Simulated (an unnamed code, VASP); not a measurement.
**Al2O3 (liquid Al2O3 at 2400 K) in two plane-wave programs**

One calculation is typed for both programs; each brings its own data sets. How far apart do they land? The cell is taken from a series of runs on this material, whose earlier steps may have relaxed, scaled, displaced or heated it; both programs get it as it stands.

Main program and level: unnamed code; plane waves, with VASP 6.6.1 beside it; PBE.

## Step 1: The structure

The cell holds 135 atoms: 54 Al and 81 O. Cell: a = 11.608 Å, b = 11.608 Å, c = 11.608 Å, α = 90.0°, β = 90.0°, γ = 90.0°. As first built, before any earlier steps moved the atoms or strained the cell (in the runner's words): 135 atoms (54 Al, 81 O) placed at random at 2.92 g/cm^3, melted at 4500 K for 20 ps at fixed volume with the Morse and Coulomb pair potential with partial charges (Pedone, Malavasi, Menziani, Cormack and Segre, J. Phys. Chem. B 110, 11780 (2006)). Snapshot at the end of a hold of 20 ps at 2400 K and fixed volume. The density is a measured one.

## Step 2: VASP: single point, PBE

With cell and atoms fixed, the geometry can't cause a difference; cores, projectors, grids and the points listed under the comparison can.

Lines of VASP's logs that name or quote its potential files are left out.

INCAR

```
SYSTEM = Al2O3
PREC = Accurate
ENCUT = 600
EDIFF = 1E-06
NELM = 120
ISMEAR = 0
SIGMA = 0.01
LREAL = Auto
ALGO = Normal
GGA = PE
NBANDS = 418
LORBIT = 11
LWAVE = .FALSE.
LCHARG = .FALSE.
ISIF = 2
LASPH = .TRUE.
GGA_COMPAT = .FALSE.
EFERMI = MIDGAP
```

POSCAR

```
Al2O3
1.0
   11.6084000000      0.0000000000      0.0000000000
    0.0000000000     11.6084000000      0.0000000000
    0.0000000000      0.0000000000     11.6084000000
Al O
54 81
Direct
    0.5054100000      0.7520400000      0.6086000000
    0.4903000000      0.6725700000      0.3984600000
    0.1700700000      0.2415100000      0.3546500000
    0.5354200000      0.8790200000      0.2536300000
    0.8277300000      0.8892100000      0.2741700000
    0.5342600000      0.0794500000      0.4258300000
    0.9016300000      0.0454100000      0.9498400000
    0.0606300000      0.0202900000      0.3805400000
    0.9215000000      0.5863900000      0.3776700000
    0.4385100000      0.5940500000      0.1956000000
    0.3782200000      0.3007100000      0.1485400000
    0.7625400000      0.9406600000      0.7185900000
    0.8772900000      0.6975000000      0.0853800000
    0.5206700000      0.2962800000      0.4994200000
    0.3320700000      0.2075300000      0.8081600000
    0.0489900000      0.9221700000      0.1264800000
    0.5226000000      0.9933500000      0.8666700000
    0.7352100000      0.0614700000      0.1117800000
    0.4403600000      0.4353900000      0.9560500000
    0.2128900000      0.4138700000      0.8108400000
    0.0341200000      0.2671700000      0.8324200000
    0.1041300000      0.7745500000      0.9413900000
    0.6555500000      0.4803100000      0.8565800000
    0.2961100000      0.7908300000      0.1486500000
    0.6869200000      0.8544500000      0.4667400000
    0.8014700000      0.3755600000      0.4361300000
    0.4722600000      0.7195000000      0.8892700000
    0.0281000000      0.7798600000      0.5548400000
    0.1333300000      0.5697900000      0.5587400000
    0.3135800000      0.4450900000      0.3895200000
[... 99 atom lines left out ...]
    0.2998000000      0.4862600000      0.9167900000
    0.1272400000      0.9855000000      0.2409500000
    0.5091800000      0.0646300000      0.0081300000
    0.3315500000      0.9425600000      0.1365600000
    0.5785400000      0.8003400000      0.3761400000
    0.0500600000      0.9857000000      0.9773900000
```

KPOINTS

```
Automatic mesh
0
Gamma
1 1 1
0 0 0
```

PAW data sets: Al and O (PBE family, release 64).

Launch:

```bash
> export OMP_NUM_THREADS=3
> mpirun -np 1 vasp_gam
```

Numbers of over 12 decimals in the logs are rounded to 6 here.

Log:

```text
[banner, memory and clock lines left out]
running    1 mpi-ranks, on    1 nodes
[...]
Offloading initialized ...    1 GPUs detected
[...]
LDA part: xc-table for (Slater+PW92), standard interpolation
 POSCAR, INCAR and KPOINTS ok, starting setup
[...]
entering main loop
       N       E                     dE             d eps       ncg     rms          rms(c)
DAV:   1     0.597772060068E+04    0.59777E+04   -0.40600E+05   836   0.170E+03
DAV:   2    -0.571658708977E+03   -0.65494E+04   -0.63180E+04  1054   0.377E+02
DAV:   3    -0.111646989168E+04   -0.54481E+03   -0.54069E+03   984   0.114E+02
DAV:   4    -0.112727569729E+04   -0.10806E+02   -0.10763E+02   992   0.175E+01
[...]
DAV:  17    -0.982889117904E+03    0.56661E-05   -0.99145E-05   992   0.222E-02    0.115E-02
DAV:  18    -0.982889119793E+03   -0.18898E-05   -0.30913E-05   976   0.106E-02    0.109E-02
DAV:  19    -0.982889119253E+03    0.54063E-06   -0.60736E-06   944   0.582E-03
   1 F= -.98288912E+03 E0= -.98288912E+03  d E =0.000000E+00
```

Hardware: 1 × NVIDIA H100 80GB HBM3 (shared with other runs) with 1 MPI rank × 3 threads of AMD EPYC 7R13 (Zen 3), shared host.

From OUTCAR (step 2):

```text
  Total      -36.1957991     -8.9884544    -32.4402988    -25.0741615      9.0591229    -10.6951155
  in kB      -37.0724816     -9.2061598    -33.2260210    -25.6814717      9.2785399    -10.9541572
  external PRESSURE =     -26.5015541 kB  Pullay stress =       0.0000000 kB

 POSITION                                       TOTAL-FORCE (eV/Angst)
 -----------------------------------------------------------------------------------
[...]
0.42545      6.87566      3.02434        -0.059325     -0.036470     -0.004932
      8.70189      1.91527      2.75630         0.030665      0.052066      0.062192
      8.08421      5.76403      8.22362         0.065837     -0.000202     -0.052577
      8.19762      4.52031      3.44096         0.036929      0.031787      0.039510
      3.25024      2.01684      7.50309        -0.119204      0.329214     -0.369571
      4.92394      5.40603      1.28447         0.026335      0.109149      0.136853
      2.13420      2.94505      9.78217        -0.392950      0.745335     -0.365044
      5.66536      1.92804      9.50031         0.475025      0.590349     -0.043157
      2.04285      8.32763      6.84826        -0.184929     -0.151909     -0.161533
      9.42962      9.34058      4.63152         0.022625     -0.044894     -0.022741
      8.89877      6.42699      5.15401         0.049887     -0.012383     -0.039615
      5.15587      8.80718      2.31228         0.051084     -0.122064      0.109811
      8.56828      8.30105      0.41152         0.133066     -0.120694      0.131809
[...]
-----------------------------------------------------------------------------------
    total drift:                               -0.022071     -0.014620     -0.014401

  FREE ENERGIE OF THE ION-ELECTRON SYSTEM (eV)
  ---------------------------------------------------
  free  energy   TOTEN  =      -982.8891192529 eV

  energy  without entropy=     -982.8891192529  energy(sigma->0) =     -982.88911925

[... 3 further parts left out ...]
[key lines of the parts left out:]
E-fermi :   6.2166
```

The run ends at a pressure of -2.65 GPa, with forces up to 2.9 eV/Å.

## Step 3: unnamed code: single point, PBE

The unnamed code runs on its default PAW (the set named soft_2) files.

The same cell, functional and mesh now go to the unnamed code, which takes its cutoff from its data sets.

input.yaml

```yaml
crystal:
  lattice:
    - [11.6084, 0.0, 0.0]
    - [0.0, 11.6084, 0.0]
    - [0.0, 0.0, 11.6084]
  atoms:
    - { symbol: Al, position: [0.50541, 0.75204, 0.6086] }
    - { symbol: Al, position: [0.4903, 0.67257, 0.39846] }
    - { symbol: Al, position: [0.17007, 0.24151, 0.35465] }
    - { symbol: Al, position: [0.53542, 0.87902, 0.25363] }
    - { symbol: Al, position: [0.82773, 0.88921, 0.27417] }
    - { symbol: Al, position: [0.53426, 0.07945, 0.42583] }
    - { symbol: Al, position: [0.90163, 0.04541, 0.94984] }
    - { symbol: Al, position: [0.06063, 0.02029, 0.38054] }
    - { symbol: Al, position: [0.9215, 0.58639, 0.37767] }
    - { symbol: Al, position: [0.43851, 0.59405, 0.1956] }
    - { symbol: Al, position: [0.37822, 0.30071, 0.14854] }
    - { symbol: Al, position: [0.76254, 0.94066, 0.71859] }
    - { symbol: Al, position: [0.87729, 0.6975, 0.08538] }
    - { symbol: Al, position: [0.52067, 0.29628, 0.49942] }
    - { symbol: Al, position: [0.33207, 0.20753, 0.80816] }
    - { symbol: Al, position: [0.04899, 0.92217, 0.12648] }
    - { symbol: Al, position: [0.5226, 0.99335, 0.86667] }
    - { symbol: Al, position: [0.73521, 0.06147, 0.11178] }
    - { symbol: Al, position: [0.44036, 0.43539, 0.95605] }
    - { symbol: Al, position: [0.21289, 0.41387, 0.81084] }
    - { symbol: Al, position: [0.03412, 0.26717, 0.83242] }
    - { symbol: Al, position: [0.10413, 0.77455, 0.94139] }
    - { symbol: Al, position: [0.65555, 0.48031, 0.85658] }
    - { symbol: Al, position: [0.29611, 0.79083, 0.14865] }
    - { symbol: Al, position: [0.68692, 0.85445, 0.46674] }
    - { symbol: Al, position: [0.80147, 0.37556, 0.43613] }
    - { symbol: Al, position: [0.47226, 0.7195, 0.88927] }
    - { symbol: Al, position: [0.0281, 0.77986, 0.55484] }
    - { symbol: Al, position: [0.13333, 0.56979, 0.55874] }
    - { symbol: Al, position: [0.31358, 0.44509, 0.38952] }
[... 99 atom lines left out ...]
    - { symbol: O, position: [0.2998, 0.48626, 0.91679] }
    - { symbol: O, position: [0.12724, 0.9855, 0.24095] }
    - { symbol: O, position: [0.50918, 0.06463, 0.00813] }
    - { symbol: O, position: [0.33155, 0.94256, 0.13656] }
    - { symbol: O, position: [0.57854, 0.80034, 0.37614] }
    - { symbol: O, position: [0.05006, 0.9857, 0.97739] }
kpoints:
  mp_grid: { grid: [1, 1, 1] }
hamiltonian:
  xc: pbe
scf:
  occupations: { method: fixed }
output:
  forces: true
  stress: true
  populations: true
  dos:
    method: { smearing: { sigma: 0.1 } }
    de: 0.1
    projected: { site_lists: { Al: [Al], O: [O] } }
  eigenvalues: true
```

Launch:

```bash
> dft run input.yaml --threads 4 --pin off --max-ram 8192MiB --backend cpu --events-out ev --progress --plain --runs-dir out
```

Log:

```text
Engine: dft, aarch64-unknown-linux-gnu
Pseudopotentials: kind: paw
Pseudopotential: Al, paw, valence charge 3, recommended cutoff 420 eV (normal), Al.paw
Pseudopotential: O, paw, valence charge 6, recommended cutoff 420 eV (normal), O.paw
Functional definition: PBE
  parameter kappa = 0.804
  parameter beta = 0.066725
  exchange = pbe_x(kappa = kappa, mu = beta*pi^2/3)
  correlation = pbe_c(beta = beta)
Crystal: 135 atoms, lattice volume = 1564.289 Å³
Basis set: ecut = 420 eV, 30647 PW (Γ), exchange–correlation on 160×160×160 points (8 copies of the dense FFT grid, shifted against one another)
Bands: 459, of which v1, the nominal top of the filled ones, is band 324 counted from 1 (323 counted from 0)
Symmetry: 1 space group operations
Space group: P1 (ITA 1), of the structure as read, at distance tolerance 1.2e-4 Å
k-points: 1
Non-local potential: Al, projectors of the file, l = 0: 2, l = 1: 2, l = 2: 1
Non-local potential: O, projectors of the file, l = 0: 2, l = 1: 2, l = 2: 1
PAW form: soft (Blöchl's): semilocal exchange-correlation on the pseudo side does not see the compensation charge
PAW one-centre angular grid: Al, 110 points (default); XC on 64 Gauss nodes
PAW one-centre angular grid: O, 110 points (default); XC on 64 Gauss nodes
Initial density: superposition of atomic densities (neutral atoms: chi_scale 0, normalization atom), corrected by the library's trained network
Initial wavefunctions: pseudopotential atomic-orbital guess
Functional: x = pbe(κ = 0.804, μ = 0.219515), c = pbe(β = 0.066725)
SCF iter   1: F=—  HF=-75162.611992 eV  |F-HF|=—  |Δ(HF+E_count)|=         —  Δρ=3.53e-3  dr2=3.35e-1  ethr=1.77e-3  ⟨swp⟩=5.0  Hψ=1655  notcnv=0  defer=132
preconditioner: auto → Resta (q_TF=auto, 2.356 Å⁻¹)  ε∞=3.5  [insulator: Δε(μ)=1.482 eV  Ē_g=15.245 eV  n_scr=340 (ndim 8)  ℏωp=23.9 eV  f_vac=0.059  ε∞_Penn≈3.5]
SCF iter   2: F=—  HF=-75162.553820 eV  |F-HF|=—  |Δ(HF+E_count)|=   5.82e-2  Δρ=1.99e-3  dr2=6.89e-2  ethr=5.17e-5  ⟨swp⟩=2.0  Hψ=779  notcnv=0  defer=133
SCF iter   3: F=—  HF=-75162.547426 eV  |F-HF|=—  |Δ(HF+E_count)|=   6.39e-3  Δρ=8.03e-4  dr2=2.36e-2  ethr=1.06e-5  ⟨swp⟩=2.0  Hψ=581  notcnv=0  defer=133
SCF iter   4: F=—  HF=-75162.545094 eV  |F-HF|=—  |Δ(HF+E_count)|=   2.33e-3  Δρ=3.01e-4  dr2=1.47e-3  ethr=3.64e-6  ⟨swp⟩=3.0  Hψ=578  notcnv=0  defer=133
SCF iter   5: F=—  HF=-75162.545322 eV  |F-HF|=—  |Δ(HF+E_count)|=   2.27e-4  Δρ=2.09e-4  dr2=5.59e-4  ethr=2.27e-7  ⟨swp⟩=2.0  Hψ=779  notcnv=0  defer=133
SCF iter   6: F=—  HF=-75162.545299 eV  |F-HF|=—  |Δ(HF+E_count)|=   2.27e-5  Δρ=3.46e-5  dr2=2.43e-5  ethr=8.62e-8  ⟨swp⟩=2.0  Hψ=625  notcnv=0  defer=131
SCF iter   7: F=—  HF=-75162.544737 eV  |F-HF|=—  |Δ(HF+E_count)|=   5.62e-4  Δρ=2.91e-5  dr2=1.08e-5  ethr=3.75e-9  ⟨swp⟩=2.0  Hψ=654  notcnv=0  defer=129
SCF iter   8: F=—  HF=-75162.544737 eV  |F-HF|=—  |Δ(HF+E_count)|=   4.48e-7  Δρ=8.33e-6  dr2=1.08e-6  ethr=1.67e-9  ⟨swp⟩=2.0  Hψ=603  notcnv=0  defer=129
SCF iter   9: F=-75162.544738 eV  HF=-75162.544738 eV  |F-HF|=5.95e-8  |Δ(HF+E_count)|=   8.88e-7  Δρ=2.32e-6  dr2=9.79e-8  ethr=1.54e-11  ⟨swp⟩=19.0  Hψ=3099  notcnv=0
SCF 1 converged in 9 iterations: F = -75162.544738 eV  dr2 = 9.79e-8
  greatest PAW one-centre occupation: 0.863 electrons in one spin orbital (limit 2), on the O atom at site 106 (counted from 0), in its partial waves of l = 0
SCF converged after 9 iterations
Free energy (F): -75162.544738 eV
Harris-Foulkes:  -75162.544738 eV  (|F-HF|=5.95e-8)
Internal energy: -75162.544738 eV  (E = F + TS)
E sigma→0 (E₀):  -75162.544738 eV
Fermi energy:    6.980342 eV
--- Per-component energies (eV) ---
  E_band       = -1292.018622
  E_kinetic    = 15746.821080
  E_local      = -36956.281184  (includes V_loc(G=0)·N_el)
  E_nonlocal   = 4390.750586
  E_hartree    = 13979.861617
  E_xc         = -8202.768318
  E_vxc        = -9296.313261  (∫ρ·V_xc dr)
  E_paw        = -38082.690192  (= ΣΔE_a)
  E_vpaw       = -3136.920710  (= ΣTr[D̂ρ^β])
  E_aug_tail   = 0.203096  (compensation charges beyond the density's cutoff)
  E_ewald      = -26038.441424
  E_smearing   = -0.000000  (= −TS)
  E_closure    = -0.000000  (closes the sum)
  Σ components = -75162.544738   (vs F -75162.544738, Δ=0.00e0)
--- Forces (eV/Å), atoms counted from 1 ---
  atom   1  Al    -0.54075380     0.33555711     0.88830952
  atom   2  Al    -0.09815911     0.14273615     0.16497829
  atom   3  Al     0.08834133    -0.11560504    -0.00301006
  atom   4  Al    -0.13148569     0.05327163    -0.10442490
  atom   5  Al    -0.01576762     0.02202667    -0.03787145
  atom   6  Al    -0.12554851    -0.06303058     0.16408688
  atom   7  Al     0.19116534    -0.12278837    -0.07193627
  atom   8  Al     0.12138148    -0.03476342     0.03484383
  atom   9  Al     0.01551144     0.01426196     0.01322275
  atom  10  Al    -0.06121890     0.05339653    -0.13942348
[...]
atom 118  O     -0.07824379     0.04580793    -0.00664458
  atom 119  O      0.15935967     0.09538746     0.18610122
  atom 120  O      0.09008111    -0.04324074     0.00833533
  atom 121  O      0.72184811     0.15885374    -0.17970743
  atom 122  O     -0.00106932    -0.03495828     0.05525951
  atom 123  O     -0.13970606    -0.25696147     0.32800323
  atom 124  O     -0.03410552     0.08539875     0.06645042
  atom 125  O      0.03134325     0.06409868    -0.11089522
  atom 126  O     -0.07009008     0.07648182    -0.02850991
  atom 127  O      0.06392928     0.02851811    -0.06379499
  atom 128  O     -0.11871932    -0.13991939     0.05754898
  atom 129  O     -0.12248926    -0.13868727     0.05756078
  atom 130  O     -0.04176550     0.05033048     0.04829705
  atom 131  O     -0.13433987    -0.02144633     0.08410331
  atom 132  O      0.50506563     0.29494626     0.43932814
  atom 133  O      0.00290761    -0.20589360     0.47509351
  atom 134  O      0.06841105     0.00066441    -0.06339694
  atom 135  O     -0.52991991    -0.16681072     0.26721877
  max |Σ_I F_I| component: 1.28e-4 eV/Å
--- Stress (GPa, compression-positive) ---
       -3.396168      -2.554978      -1.088641
       -2.554970      -0.625574       0.923209
       -1.088631       0.923205      -2.986019
  P = ⅓ Tr σ = -2.3359 GPa (-23.359 kbar)
--- Band table (eV) ---
  k-point 0: bands = [... 320 lower, 4.5136, 4.5536, 6.0275, 6.9803, 7.8107, 9.2187, 9.4260, 9.5753, ... 131 higher]
--- Löwdin populations: 135 sites ---
  site symbol       q [e]
     0     Al      1.6207
     1     Al      1.6604
     2     Al      1.6599
     3     Al      1.6135
     4     Al      1.6629
     5     Al      1.5914
     6     Al      1.6653
     7     Al      1.7187
     8     Al      1.6591
     9     Al      1.6545
    10     Al      1.6610
    11     Al      1.6507
    12     Al      1.6741
    13     Al      1.5941
    14     Al      1.6911
    15     Al      1.6391
    16     Al      1.6880
    17     Al      1.7063
    18     Al      1.6647
    19     Al      1.6511
    20     Al      1.6499
    21     Al      1.6675
    22     Al      1.5965
    23     Al      1.6992
[...]
127      O      6.8283
   128      O      6.8508
   129      O      6.8399
   130      O      6.8228
   131      O      6.8276
   132      O      6.8312
   133      O      6.8580
   134      O      6.8180
  spilling = 0.008480 (of n_electrons = 648.000000)
```

Elapsed: 32 s, on 4 threads of Arm Neoverse V2, shared host; peak memory 2.1 GiB.

## Step 4: Side by side

Known differences besides the potentials themselves: fixed occupations in the unnamed code, narrow Gaussian smearing in VASP; the cutoff is 420 eV in the unnamed code and 600 eV in VASP (PREC = Accurate, projectors in real space). Total energies have different zeros and are not compared.

The two programs side by side:

| quantity | unnamed code | VASP | difference |
| --- | --- | --- | --- |
| pressure (GPa) | -2.34 | -2.65 | +0.31 |
| gap on the k mesh (eV) | 0.830 | 0.811 | +0.019 |

Forces on 10 of the 135 atoms, those with the largest forces and the largest differences (eV/Å; atoms numbered as in POSCAR):

| atom | unnamed code x, y, z | VASP x, y, z |
| --- | --- | --- |
| Al13 | -0.017, 0.131, -0.168 | 0.008, 0.124, -0.137 |
| Al15 | -0.212, -1.499, 0.680 | -0.202, -1.518, 0.696 |
| Al17 | -2.424, -0.834, -1.238 | -2.411, -0.841, -1.233 |
| Al34 | -0.905, -0.092, -1.836 | -0.911, -0.100, -1.839 |
| Al38 | 2.043, 1.622, 1.339 | 2.020, 1.610, 1.334 |
| Al39 | -0.017, 0.155, 0.084 | -0.038, 0.186, 0.082 |
| Al41 | 1.967, 0.563, 0.351 | 1.969, 0.568, 0.353 |
| Al42 | 0.155, 0.013, -0.046 | 0.181, -0.008, -0.023 |
| O61 | -1.393, 1.311, 1.999 | -1.396, 1.320, 2.005 |
| O104 | 1.082, -1.128, -1.375 | 1.086, -1.121, -1.372 |

The forces differ by 9.3 meV/Å r.m.s., which is 2.4 % of the r.m.s. force of 0.381 eV/Å (both taken over all components). A gap on the mesh is an upper bound, since the band edges may lie between its points.

## Step 5: What came out

- r.m.s. force difference (single point, PBE): 2.4 % of the r.m.s. force

In words: The r.m.s. force difference is 2.4 % of the r.m.s. force (single point, PBE), within the 3 % picked in this series as the mark of a large difference. How closely two codes agree says nothing of how well the functional describes the real material.

[Lines on the potential files, build, host, timing and source positions are cut from VASP's logs without a mark.]

[Logs are printed without paths, hosts, clocks, repeated set-up lines and the standing remarks that a program may print on its own settings, such as how far it seeks lower states.]

[Hosts, paths, dates, database ids (printed as entryN), source tags and the programs' standing remarks are cut or masked in the printed files.]

[VASP runs that did not converge can be left out without a line of their own.]
